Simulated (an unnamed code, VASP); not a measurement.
# ZnO (zincite): VASP beside the unnamed code, part 2 of 3

Aim: how closely do two programs agree when they are given the same cell, functional and k mesh? The cell is taken from a series of runs on this material, whose earlier steps may have relaxed, scaled, displaced or heated it; both programs get it as it stands.

VASP 6.6.1 and the unnamed code.

So far: Starting point; VASP: zone-centre phonons, LDA.

## Step 2: VASP: zone-centre phonons, LDA (continued)

Level of this step: LDA; plane waves and PAW (O, Zn) (VASP).

Parts of OUTCAR (step 2):

```text
ion  position               nearest neighbor table
   1  0.667  0.333  0.379-   3 1.94   3 1.94   3 1.94   4 1.95
   2  0.333  0.667  0.879-   4 1.94   4 1.94   4 1.94   3 1.95
   3  0.333  0.667  0.500-   1 1.94   1 1.94   1 1.94   2 1.95
   4  0.667  0.333  0.000-   2 1.94   2 1.94   2 1.94   1 1.95

  LATTYP: Found a hexagonal cell.
 ALAT       =     3.1874548007
 C/A-ratio  =     1.6164629840

 Subroutine GETGRP returns: Found 12 space group operations
 (whereof  6 operations were pure point group operations)

The static configuration has the point symmetry C_3v.
 The point group associated with its full space group is C_6v.

 Found    162 irreducible k-points:

   k-points           NKPTS =    162   k-points in BZ     NKDIM =    162   number of bands    NBANDS=     24

   dimension x,y,z NGX =    28 NGY =   28 NGZ =   42
   dimension x,y,z NGXF=    56 NGYF=   56 NGZF=   84

   ENCUT  =  600.0 eV  44.10 Ry    6.64 a.u.   6.37  6.37 10.29*2*pi/ulx,y,z

   NELECT =      36.0000    total number of electrons

 k-points in reciprocal lattice and weights: Automatic mesh
   0.00000000  0.00000000  0.00000000       0.000
   0.06666667 -0.00000000  0.00000000       0.003
   0.13333333  0.00000000  0.00000000       0.003
   0.20000000  0.00000000  0.00000000       0.003
   0.26666667  0.00000000  0.00000000       0.003
   0.33333333  0.00000000  0.00000000       0.003
   0.40000000 -0.00000000  0.00000000       0.003
   0.46666667  0.00000000  0.00000000       0.003
   0.06666667  0.06666667  0.00000000       0.003
[...]
-1.593727400  2.760416831  0.000000000     0.000000000  0.362264129  0.000000000
     0.000000000  0.000000000  5.152402699     0.000000000  0.000000000  0.194084209

 POSITION                                       TOTAL-FORCE (eV/Angst)
 -----------------------------------------------------------------------------------
      1.59373      0.92014      1.95141        -0.000000      0.000000     -0.001673
     -0.00000      1.84028      4.52761         0.000000     -0.000000     -0.001673
     -0.00000      1.84028      2.57761        -0.000000      0.000000      0.001673
      1.59373      0.92014      0.00140         0.000000     -0.000000      0.001673
 -----------------------------------------------------------------------------------
    total drift:                               -0.000000     -0.000000     -0.000416

 MACROSCOPIC STATIC DIELECTRIC TENSOR (including local field effects in DFT)
 ------------------------------------------------------
           5.064509     0.000000    -0.000000
           0.000000     5.064509     0.000000
           0.000000    -0.000000     5.072495
 ------------------------------------------------------

 PIEZOELECTRIC TENSOR (including local field effects)  for field in x, y, z        (C/m^2)
          XX          YY          ZZ          XY          YZ          ZX
  --------------------------------------------------------------------------------
  x     0.00000     0.00000     0.00000    -0.00000     0.00000     0.40352
  y     0.00000    -0.00000     0.00000    -0.00000     0.40352     0.00000
  z     0.37481     0.37481    -0.76440     0.00000    -0.00000     0.00000

 BORN EFFECTIVE CHARGES (including local field effects) (in |e|, cummulative output)
 ---------------------------------------------------------------------------------
 ion    1
    1    -2.07073    -0.00000    -0.00000
    2    -0.00000    -2.07073     0.00000
    3    -0.00000    -0.00000    -2.12713
 ion    2
    1    -2.07073    -0.00000     0.00000
    2    -0.00000    -2.07073     0.00000
    3     0.00000     0.00000    -2.12713
 ion    3
    1     2.07073     0.00000     0.00000
    2     0.00000     2.07073     0.00000
    3     0.00000     0.00000     2.12713
 ion    4
    1     2.07073     0.00000     0.00000
    2     0.00000     2.07073     0.00000
    3     0.00000     0.00000     2.12713

 Eigenvectors and eigenvalues of the dynamical matrix
 ----------------------------------------------------

   1 f  =   16.810913 THz   105.626082 2PiTHz  560.751699 cm-1    69.524319 meV
             X         Y         Z           dx          dy          dz
      1.593727  0.920139  1.951408     0.000000   -0.000000    0.699839
     -0.000000  1.840278  4.527610    -0.000000    0.000000   -0.699839
     -0.000000  1.840278  2.577605    -0.000000    0.000000    0.101118
      1.593727  0.920139  0.001404     0.000000   -0.000000   -0.101118

   2 f  =   13.578117 THz    85.313825 2PiTHz  452.917230 cm-1    56.154554 meV
             X         Y         Z           dx          dy          dz
      1.593727  0.920139  1.951408    -0.542495   -0.361454    0.000000
     -0.000000  1.840278  4.527610     0.542495    0.361454    0.000000
     -0.000000  1.840278  2.577605     0.227983    0.151901   -0.000000
      1.593727  0.920139  0.001404    -0.227983   -0.151901   -0.000000

   3 f  =   13.578117 THz    85.313825 2PiTHz  452.917230 cm-1    56.154554 meV
             X         Y         Z           dx          dy          dz
      1.593727  0.920139  1.951408     0.361454   -0.542495    0.000000
     -0.000000  1.840278  4.527610    -0.361454    0.542495    0.000000
     -0.000000  1.840278  2.577605    -0.151901    0.227983   -0.000000
      1.593727  0.920139  0.001404     0.151901   -0.227983   -0.000000

   4 f  =   12.576279 THz    79.019094 2PiTHz  419.499528 cm-1    52.011289 meV
             X         Y         Z           dx          dy          dz
      1.593727  0.920139  1.951408    -0.527623   -0.351539   -0.000000
     -0.000000  1.840278  4.527610    -0.527623   -0.351539   -0.000000
     -0.000000  1.840278  2.577605     0.260567    0.173608    0.000000
      1.593727  0.920139  0.001404     0.260567    0.173608    0.000000

   5 f  =   12.576279 THz    79.019094 2PiTHz  419.499528 cm-1    52.011289 meV
             X         Y         Z           dx          dy          dz
      1.593727  0.920139  1.951408     0.351539   -0.527623   -0.000000
     -0.000000  1.840278  4.527610     0.351539   -0.527623   -0.000000
     -0.000000  1.840278  2.577605    -0.173608    0.260567    0.000000
      1.593727  0.920139  0.001404    -0.173608    0.260567    0.000000

   6 f  =   12.021034 THz    75.530383 2PiTHz  400.978524 cm-1    49.714979 meV
             X         Y         Z           dx          dy          dz
      1.593727  0.920139  1.951408     0.000000    0.000000   -0.633686
     -0.000000  1.840278  4.527610     0.000000    0.000000   -0.633686
     -0.000000  1.840278  2.577605    -0.000000   -0.000000    0.313755
      1.593727  0.920139  0.001404    -0.000000   -0.000000    0.313755

   7 f  =    7.907807 THz    49.686218 2PiTHz  263.776055 cm-1    32.704048 meV
             X         Y         Z           dx          dy          dz
      1.593727  0.920139  1.951408    -0.000000   -0.000000    0.101118
     -0.000000  1.840278  4.527610    -0.000000   -0.000000   -0.101118
     -0.000000  1.840278  2.577605     0.000000    0.000000   -0.699839
      1.593727  0.920139  0.001404    -0.000000   -0.000000    0.699839

   8 f  =    2.642405 THz    16.602719 2PiTHz   88.141138 cm-1    10.928103 meV
             X         Y         Z           dx          dy          dz
      1.593727  0.920139  1.951408    -0.227987   -0.151896    0.000000
     -0.000000  1.840278  4.527610     0.227987    0.151896    0.000000
     -0.000000  1.840278  2.577605    -0.542502   -0.361443   -0.000000
      1.593727  0.920139  0.001404     0.542502    0.361443    0.000000

   9 f  =    2.642405 THz    16.602719 2PiTHz   88.141138 cm-1    10.928103 meV
             X         Y         Z           dx          dy          dz
      1.593727  0.920139  1.951408     0.151896   -0.227987   -0.000000
     -0.000000  1.840278  4.527610    -0.151896    0.227987   -0.000000
     -0.000000  1.840278  2.577605     0.361443   -0.542502   -0.000000
      1.593727  0.920139  0.001404    -0.361443    0.542502   -0.000000

  10 f/i=    0.004533 THz     0.028484 2PiTHz    0.151218 cm-1     0.018749 meV
             X         Y         Z           dx          dy          dz
      1.593727  0.920139  1.951408     0.000000   -0.000000    0.313755
     -0.000000  1.840278  4.527610     0.000000   -0.000000    0.313755
     -0.000000  1.840278  2.577605     0.000000   -0.000000    0.633686
      1.593727  0.920139  0.001404     0.000000   -0.000000    0.633686

  11 f/i=    0.008158 THz     0.051256 2PiTHz    0.272111 cm-1     0.033738 meV
             X         Y         Z           dx          dy          dz
      1.593727  0.920139  1.951408     0.097619   -0.297498   -0.000000
     -0.000000  1.840278  4.527610     0.097619   -0.297498   -0.000000
     -0.000000  1.840278  2.577605     0.197668   -0.602406   -0.000000
      1.593727  0.920139  0.001404     0.197668   -0.602406   -0.000000

  12 f/i=    0.008158 THz     0.051256 2PiTHz    0.272111 cm-1     0.033738 meV
             X         Y         Z           dx          dy          dz
      1.593727  0.920139  1.951408    -0.297498   -0.097619    0.000000
     -0.000000  1.840278  4.527610    -0.297498   -0.097619    0.000000
     -0.000000  1.840278  2.577605    -0.602406   -0.197668    0.000000
      1.593727  0.920139  0.001404    -0.602406   -0.197668    0.000000

 MACROSCOPIC STATIC DIELECTRIC TENSOR IONIC CONTRIBUTION
 ------------------------------------------------------
           4.118896     0.000000    -0.000000
           0.000000     4.118896    -0.000000
          -0.000000    -0.000000     4.749645
 ------------------------------------------------------

 ELASTIC MODULI CONTR FROM IONIC RELAXATION (kBar)
 Direction    XX          YY          ZZ          XY          YZ          ZX
 --------------------------------------------------------------------------------
 XX        -861.1116    330.1303    519.5497     -0.0000      0.0000      0.0000
 YY         330.1303   -861.1116    519.5497     -0.0000      0.0000     -0.0000
 ZZ         519.5497    519.5497  -1016.7286      0.0000     -0.0000     -0.0000
 XY          -0.0000     -0.0000      0.0000   -595.6209     -0.0000     -0.0000
 YZ           0.0000     -0.0000     -0.0000     -0.0000   -234.9837     -0.0000
 ZX           0.0000     -0.0000     -0.0000     -0.0000     -0.0000   -231.4545
 --------------------------------------------------------------------------------

 PIEZOELECTRIC TENSOR IONIC CONTR  for field in x, y, z        (C/m^2)
          XX          YY          ZZ          XY          YZ          ZX
  --------------------------------------------------------------------------------
  x     0.00000    -0.00000    -0.00000    -0.00000    -0.00000    -0.91875
  y     0.00000     0.00000    -0.00000    -0.00000    -0.92572    -0.00000
  z    -1.05664    -1.05664     2.06779    -0.00000     0.00000     0.00000
```

With a direct gap this small, the dielectric response converges slowly with the mesh, so tensor and charges are uncertain; a mesh that holds the point of the least gap tends to give too large a tensor.

(Part 2 of 3 ends here.)

[Lines on the potential files, build, host, timing and source positions are cut from VASP's logs without a mark.]

[Logs are printed without paths, hosts, clocks, repeated set-up lines and the standing remarks that a program may print on its own settings, such as how far it seeks lower states.]

[Hosts, paths, dates, database ids (printed as entryN), source tags and the programs' standing remarks are cut or masked in the printed files.]

[VASP runs that did not converge can be left out without a line of their own.]
